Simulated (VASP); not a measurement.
MnCrTe2: equation of state with PBE

Crystal: MnCrTe2.

```
Te Mn Cr
1.0
     4.17529    0.00000    0.00000
    -2.08765    3.61591    0.00000
     0.00000    0.00000    5.90038
Te Mn Cr
2 1 1
Cartesian
  2.0876 1.2053 4.3933
  0.0000 2.4106 1.5071
  0.0000 0.0000 0.0000
  0.0000 0.0000 2.9502
```

The cell comes from a database or a generator and needn't be the stable form of this composition.

```yaml
Program: VASP 6.6.1
Task: equation of state
Functional: PBE
Potentials_or_basis: VASP PAW PBE potentials, release 64 (Te, Mn_pv, Cr_pv)
Cutoff: 520 eV
k_mesh: 7 × 7 × 5
Occupations: fermi-dirac, width 0.05 eV
Spin: collinear spin, ferromagnetic start
Starting_moments: "[0.0, 0.0, 4.0, 3.0] μB"
```

```
Equilibrium volume                        : 22.48 Å³/atom
Bulk modulus at fixed shape and positions : 52 GPa
Pressure derivative of the bulk modulus   : 5.1 (rough: it moves with the points fitted)
```

Energy against volume, from the lowest point:
```csv
volume (Å³/atom),energy (meV/atom)
20.934,19.57
21.379,9.30
21.825,2.94
22.270,0.00
22.716,0.05
23.161,2.78
23.606,7.95
```

All runs of the series together: 26 min on 1 thread of AMD EPYC 7R43 64-Core Processor (Zen 3), with other jobs on the host.

Caveat: the cell was scaled at fixed shape and fractional positions, which overstates the stiffness of a crystal with free parameters, most of all of layers and chains. Spin-orbit coupling is left out, which matters for the levels of Te.
